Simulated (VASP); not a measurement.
# HgBr3 (I4/mmm) in VASP: single point with PBE

Aim: the single point of HgBr3 with PBE.

All numbers are computed with VASP 6.6.1; they aren't measurements. Logs are shortened: lines on timing, memory, paths and dates and some standing lists are left out, and cuts for length are marked.

**1. The cell of the first run**

Symmetry: I4/mmm, No. 139, tetragonal system. The conventional cell has a = 4.081 Å, b = 4.081 Å, c = 15.301 Å, α = 90.00°, β = 90.00°, γ = 90.00°. Hg (site symmetry 4/mmm) is surrounded by 4 Br at 2.89 Å. Around Br (site symmetry -4m2) lie 4 Br at 2.89 Å. Br (site symmetry 4/mmm) is surrounded by 4 Hg at 2.89 Å.

The cell comes from a database or a generator and needn't be the stable form of this composition.

**2. Single point, PBE (I replaced by Br, lengths x 0.938, strained and moved within the space group)**

INCAR reads:

```
SYSTEM = HgBr3
PREC     = Accurate       ! precision mode
ENCUT    = 520            ! plane-wave cutoff, eV
EDIFF    = 1E-6           ! SCF threshold, eV
ISMEAR   = 0              ! smearing method
SIGMA    = 0.1            ! smearing width, eV
LREAL    = .False.        ! projectors in reciprocal space
LASPH    = .True.         ! aspherical terms in the spheres
NELM     = 100            ! most SCF steps
ALGO     = Normal         ! electronic algorithm
ISIF     = 2              ! what is computed and relaxed
LWAVE    = .False.        ! write WAVECAR
LCHARG   = .False.        ! write CHGCAR
GGA      = PE             ! functional
NBANDS   = 24             ! bands
```

KPOINTS reads:

```
regular mesh
0
Gamma
  6 6 6
  0 0 0
```

POSCAR reads:

```
HgBr3
1.0
   -2.0402616978      2.0402616978      7.6505769340
    2.0402616978     -2.0402616978      7.6505769340
    2.0402616978      2.0402616978     -7.6505769340
Hg Br
1 3
Direct
    0.0000000000      0.0000000000      0.0000000000
    0.7500000000      0.2500000000      0.5000000000
    0.2500000000      0.7500000000      0.5000000000
    0.5000000000      0.5000000000      0.0000000000
```

Potentials or basis: VASP PAW PBE potentials, release 64 (Hg, Br).

Started as:

```sh
$ cat potpaw_PBE.64/Hg/POTCAR potpaw_PBE.64/Br/POTCAR > POTCAR
$ mpirun -np 1 vasp_std > vasp.out
```

OUTCAR:

```text
SYSTEM = HgBr3
   PREC = Accurate
   ENCUT = 520
   EDIFF = 1E-6
   ISMEAR = 0
   LREAL = .False.
   LASPH = .True.
   NELM = 100
   ISIF = 2
   GGA = PE

 ion  position               nearest neighbor table
   1  0.000  0.000  0.000-   4 2.89   4 2.89   4 2.89   4 2.89
   2  0.750  0.250  0.500-
   3  0.250  0.750  0.500-
   4  0.500  0.500  0.000-   1 2.89   1 2.89   1 2.89   1 2.89

  LATTYP: Found a body centered tetragonal cell.
 ALAT       =     4.0805233956
 C/A-ratio  =     3.7498017741

  Lattice vectors:

 A1 = (  -2.0402616978,   2.0402616978,   7.6505769340)
 A2 = (   2.0402616978,  -2.0402616978,   7.6505769340)
 A3 = (   2.0402616978,   2.0402616978,  -7.6505769340)

Analysis of symmetry for initial positions (statically):
=====================================================================
 Subroutine PRICEL returns:
 Original cell was already a primitive cell.

 Routine SETGRP: Setting up the symmetry group for a
 body centered tetragonal supercell.

 Subroutine GETGRP returns: Found 16 space group operations
 (whereof 16 operations were pure point group operations)
 out of a pool of 16 trial point group operations.

The static configuration has the point symmetry D_4h.

Analysis of symmetry for dynamics (positions and initial velocities):
=====================================================================
 Subroutine PRICEL returns:
 Original cell was already a primitive cell.

 Routine SETGRP: Setting up the symmetry group for a
 body centered tetragonal supercell.

 Subroutine GETGRP returns: Found 16 space group operations
 (whereof 16 operations were pure point group operations)
 out of a pool of 16 trial point group operations.

The dynamic configuration has the point symmetry D_4h.

 Subroutine INISYM returns: Found 16 space group operations
 (whereof 16 operations are pure point group operations),
 and found     1 'primitive' translations

----------------------------------------------------------------------------------------

                                     Primitive cell

  volume of cell :     127.3872

  direct lattice vectors                    reciprocal lattice vectors
    -2.040261698  2.040261698  7.650576934     0.000000000  0.245066601  0.065354548
     2.040261698 -2.040261698  7.650576934     0.245066601  0.000000000  0.065354548
     2.040261698  2.040261698 -7.650576934     0.245066601  0.245066601  0.000000000

  length of vectors
     8.176592384  8.176592384  8.176592384     0.253631339  0.253631339  0.346576511

  position of ions in fractional coordinates (direct lattice)
     0.000000000  0.000000000  0.000000000
     0.750000000  0.250000000  0.500000000
     0.250000000  0.750000000  0.500000000
     0.500000000  0.500000000  0.000000000

  ion indices of the primitive-cell ions
   primitive index   ion index
                 1           1
                 2           2
                 3           3
                 4           4

----------------------------------------------------------------------------------------

 KPOINTS: regular mesh

Automatic generation of k-mesh.
 Grid dimensions read from file:
 generate k-points for:    6    6    6

 Generating k-lattice:

  Cartesian coordinates                     Fractional coordinates (reciprocal lattice)
     0.000000000  0.040844434  0.010892425     0.166666667  0.000000000  0.000000000
     0.040844434  0.000000000  0.010892425     0.000000000  0.166666667  0.000000000
     0.040844434  0.040844434  0.000000000     0.000000000  0.000000000  0.166666667

  Length of vectors
     0.042271890  0.042271890  0.057762752

  Shift w.r.t. Gamma in fractional coordinates (k-lattice)
     0.000000000  0.000000000  0.000000000

 Subroutine IBZKPT returns following result:
 ===========================================

 Found     30 irreducible k-points:

 Following reciprocal coordinates:
            Coordinates               Weight
  0.000000  0.000000  0.000000      1.000000
  0.166667  0.000000 -0.000000      8.000000
  0.333333  0.000000 -0.000000      8.000000
  0.500000  0.000000 -0.000000      4.000000
  0.166667  0.166667 -0.000000      8.000000
  0.333333  0.166667 -0.000000     16.000000
[... 16 lines left out ...]
 -0.333333 -0.333333  0.166667      8.000000
 -0.166667 -0.333333  0.166667      8.000000
 [... further k-points ...]
   k-points           NKPTS =     30   k-points in BZ     NKDIM =     30   number of bands    NBANDS=     24
   number of dos      NEDOS =    301   number of ions     NIONS =      4
   total plane-waves  NPLWV = 262144
   dimension x,y,z NGX =    64 NGY =   64 NGZ =   64
   dimension x,y,z NGXF=   128 NGYF=  128 NGZF=  128
   ions per type =               1   3
   NGX,Y,Z   is equivalent  to a cutoff of  13.01, 13.01, 13.01 a.u.
   NGXF,Y,Z  is equivalent  to a cutoff of  26.02, 26.02, 26.02 a.u.
 SYSTEM =  HgBr3
   PREC   = accura    normal or accurate (medium, high low for compatibility)
   ISTART =      0    job   : 0-new  1-cont  2-samecut
   ICHARG =      2    charge: 1-file 2-atom 10-const
   ISPIN  =      1    spin polarized calculation?
   LNONCOLLINEAR =      F non collinear calculations
   LSORBIT =      F    spin-orbit coupling
   LASPH  =      T    aspherical Exc in radial PAW
   ENCUT  =  520.0 eV  38.22 Ry    6.18 a.u.  15.20 15.20 15.20*2*pi/ulx,y,z
   NELM   =    100;   NELMIN=  2; NELMDL= -5     # of ELM steps
   EDIFF  = 0.1E-05   stopping-criterion for ELM
   LREAL  =      F    real-space projection
   EDIFFG = 0.1E-04   stopping-criterion for IOM
   NSW    =      0    number of steps for IOM
   IBRION =     -1    ionic relax: 0-MD 1-quasi-New 2-CG
   NFREE  =      0    steps in history (QN), initial steepest desc. (CG)
   ISIF   =      2    stress and relaxation
   ISYM   =      2    0-nonsym 1-usesym 2-fastsym
   POTIM  = 0.5000    time-step for ionic-motion
   TEBEG  =    0.0;   TEEND  =   0.0 temperature during run
   PSTRESS=    0.0 pullay stress
   NELECT =      33.0000    total number of electrons
   NUPDOWN=      -1.0000    fix difference up-down
   EMIN   =  10.00;   EMAX   =-10.00  energy-range for DOS
   EFERMI =   0.00;   METHOD = LEGACY
   ISMEAR =     0;   SIGMA  =   0.10  broadening in eV -4-tet -1-fermi 0-gaus
   EFERMI_NEDOS =   21; number of points for ismear=-14 and -15
   IALGO  =     38    algorithm
   IMIX   =      4    mixing-type and parameters
     AMIX     =   0.40;   BMIX     =  1.00
     AMIX_MAG =   1.60;   BMIX_MAG =  1.00
  volume/ion in A,a.u.               =      31.85       214.91
  Fermi-wavevector in a.u.,A,eV,Ry     =   1.043608  1.972134 14.818352  1.089118
  Thomas-Fermi vector in A             =   2.178325
   LORBIT       =      0    0 simple, 1 ext, 2 COOP (PROOUT), +10 PAW based schemes
   GGA     = PE    functional components
   LHFCALC =     F    Hartree Fock is set to
   AEXX    =    0.0000 exact exchange contribution
   IVDW    =     0    specifies the selected vdW correction
   LEPSILON=     F    determine dielectric tensor
   LRPA    =     F    only Hartree local field effects (RPA)
 non-spin polarized calculation
 Gauss-broadening in eV      SIGMA  =   0.10
  energy-cutoff  :      520.00
  volume of cell :      127.39
 maximum number of plane-waves:      3469
 NGX is ok and might be reduce to    64
   NGX = 31   NGY = 31   NGZ = 31

 number of electron      33.0000000 magnetization

 Free energy of the ion-electron system (eV)
  ---------------------------------------------------
  ext. energy  EPLUGINS =         0.00000000
  ---------------------------------------------------
  free energy    TOTEN  =        -5.19645885 eV

  energy without entropy =       -5.18013335  energy(sigma->0) =       -5.18829610

 E-fermi :   0.9811     XC(G=0):  -8.3670

 val. band max:        0.6410432825   @ k =   0.5000   0.5000   0.1667
 cond. band min:       0.9894402789   @ k =  -0.3333   0.5000   0.3333
 fundamental gap:      0.3483969963
 Fermi energy:         0.9811005635

 k-point     1 :       0.0000    0.0000    0.0000
  band No.  band energies     occupation
      1     -15.1009      2.00000
      2     -14.4291      2.00000
      3     -12.3006      2.00000
      4      -5.4087      2.00000
      5      -5.2610      2.00000
      6      -5.0542      2.00000
[... 16 lines left out ...]
     23       9.4724      0.00000
     24       9.4724      0.00000

 k-point     2 :       0.1667    0.0000   -0.0000
  band No.  band energies     occupation
      1     -14.9503      2.00000
      2     -14.3694      2.00000
      3     -12.5393      2.00000
      4      -5.4608      2.00000
      5      -5.4348      2.00000
      6      -5.1153      2.00000
[... 16 lines left out ...]
     23       8.8467      0.00000
     24       9.5575      0.00000

 k-point     3 :       0.3333    0.0000   -0.0000
  band No.  band energies     occupation
      1     -14.5206      2.00000
      2     -14.2425      2.00000
      3     -13.1410      2.00000
      4      -5.7953      2.00000
      5      -5.7753      2.00000
      6      -5.2198      2.00000
[... 16 lines left out ...]
     23       8.9826      0.00000
     24       9.7732      0.00000

 k-point     4 :       0.5000    0.0000   -0.0000
  band No.  band energies     occupation
      1     -14.1874      2.00000
      2     -13.8688      2.00000
      3     -13.8643      2.00000
      4      -6.0538      2.00000
      5      -5.9061      2.00000
      6      -5.2666      2.00000
[... 16 lines left out ...]
     23       9.1699      0.00000
     24      10.0798      0.00000

 k-point     5 :       0.1667    0.1667   -0.0000
  band No.  band energies     occupation
      1     -14.8086      2.00000
      2     -14.3230      2.00000
      3     -12.7182      2.00000
      4      -5.7006      2.00000
      5      -5.3700      2.00000
      6      -5.1275      2.00000
[... 451 lines left out ...]
 k-point    22 :      -0.1667    0.5000    0.1667
  band No.  band energies     occupation
      1     -14.5160      2.00000
      2     -14.2478      2.00000
      3     -13.1409      2.00000
      4      -5.7948      2.00000
      5      -5.7753      2.00000
      6      -5.2171      2.00000
[... 16 lines left out ...]
     23       8.9382      0.00000
     24       9.7881      0.00000

 k-point    23 :      -0.3333   -0.3333    0.1667
  band No.  band energies     occupation
      1     -14.8054      2.00000
      2     -14.3270      2.00000
      3     -12.7183      2.00000
      4      -5.7008      2.00000
      5      -5.3694      2.00000
      6      -5.1231      2.00000
[... 16 lines left out ...]
     23       8.4095      0.00000
     24       9.5063      0.00000

 k-point    24 :      -0.1667   -0.3333    0.1667
  band No.  band energies     occupation
      1     -14.9478      2.00000
      2     -14.3727      2.00000
      3     -12.5393      2.00000
      4      -5.4608      2.00000
      5      -5.4344      2.00000
      6      -5.1178      2.00000
[... 16 lines left out ...]
     23       8.9168      0.00000
     24       9.6850      0.00000

 [... further k-points ...]
[... 5 lines left out ...]
  --------------------------------------------------------------------------------------
  -------------------------------------------------------------------------------------
  Total        1.1364411      1.1364411      0.1214237      0.0000000     -0.0000000      0.0000000
  in kB       14.2932693     14.2932693      1.5271721      0.0000000     -0.0000000      0.0000000
  external PRESSURE =      10.0379036 kB  Pullay stress =       0.0000000 kB

 VOLUME and BASIS-vectors are now :
 -----------------------------------------------------------------------------
  energy-cutoff  :      520.00
  volume of cell :      127.39
      direct lattice vectors                 reciprocal lattice vectors
    -2.040261698  2.040261698  7.650576934     0.000000000  0.245066601  0.065354548
     2.040261698 -2.040261698  7.650576934     0.245066601  0.000000000  0.065354548
     2.040261698  2.040261698 -7.650576934     0.245066601  0.245066601  0.000000000

 POSITION                                       TOTAL-FORCE (eV/Angst)
 -----------------------------------------------------------------------------------
      0.00000      0.00000      0.00000        -0.000000      0.000000      0.000000
      0.00000      2.04026      3.82529         0.000000     -0.000000      0.000000
      2.04026      0.00000      3.82529        -0.000000      0.000000     -0.000000
      0.00000      0.00000      7.65058        -0.000000      0.000000      0.000000
 -----------------------------------------------------------------------------------
    total drift:                               -0.000000     -0.000000     -0.000000

  FREE ENERGIE OF THE ION-ELECTRON SYSTEM (eV)
  ---------------------------------------------------
  free  energy   TOTEN  =        -5.1964588512 eV

  energy  without entropy=       -5.1801333495  energy(sigma->0) =       -5.18829610
```

Wall time 6.6 min (1 thread of Intel Xeon Platinum 8259CL at 2.50GHz (Skylake/Cascade Lake), shared host); peak memory 0.56 GiB.

Results:

```yaml
Free_energy: -5.1965 eV
Pressure: 1.0 GPa
Band_gap_on_the_k_mesh: none (metal or under the smearing width)
```

Levels at points of the mesh, in eV from the Fermi level:
```tsv
k point	band 13	band 14	band 15	band 16	band 17	band 18	band 19	band 20
(0.00, 0.00, 0.00)	-3.18	-2.48	-2.42	-0.89	0.63	0.63	4.75	5.70
(0.50, 0.00, 0.00)	-2.48	-2.48	-2.44	-1.99	-1.49	1.96	3.31	3.70
(0.50, 0.50, 0.00)	-2.49	-2.29	-2.15	-2.10	1.55	1.55	4.56	6.29
(0.50, 0.50, 0.50)	-3.17	-3.09	-2.10	-0.89	0.63	0.63	4.07	5.43
```

Caveat: the k mesh is coarse (spacing up to 0.36 Å⁻¹), so the values aren't converged; an odd number of electrons without spin polarisation forces a metal; a magnetic or distorted state may lie lower. The run has no spin-orbit coupling, so splittings on Hg are missing.
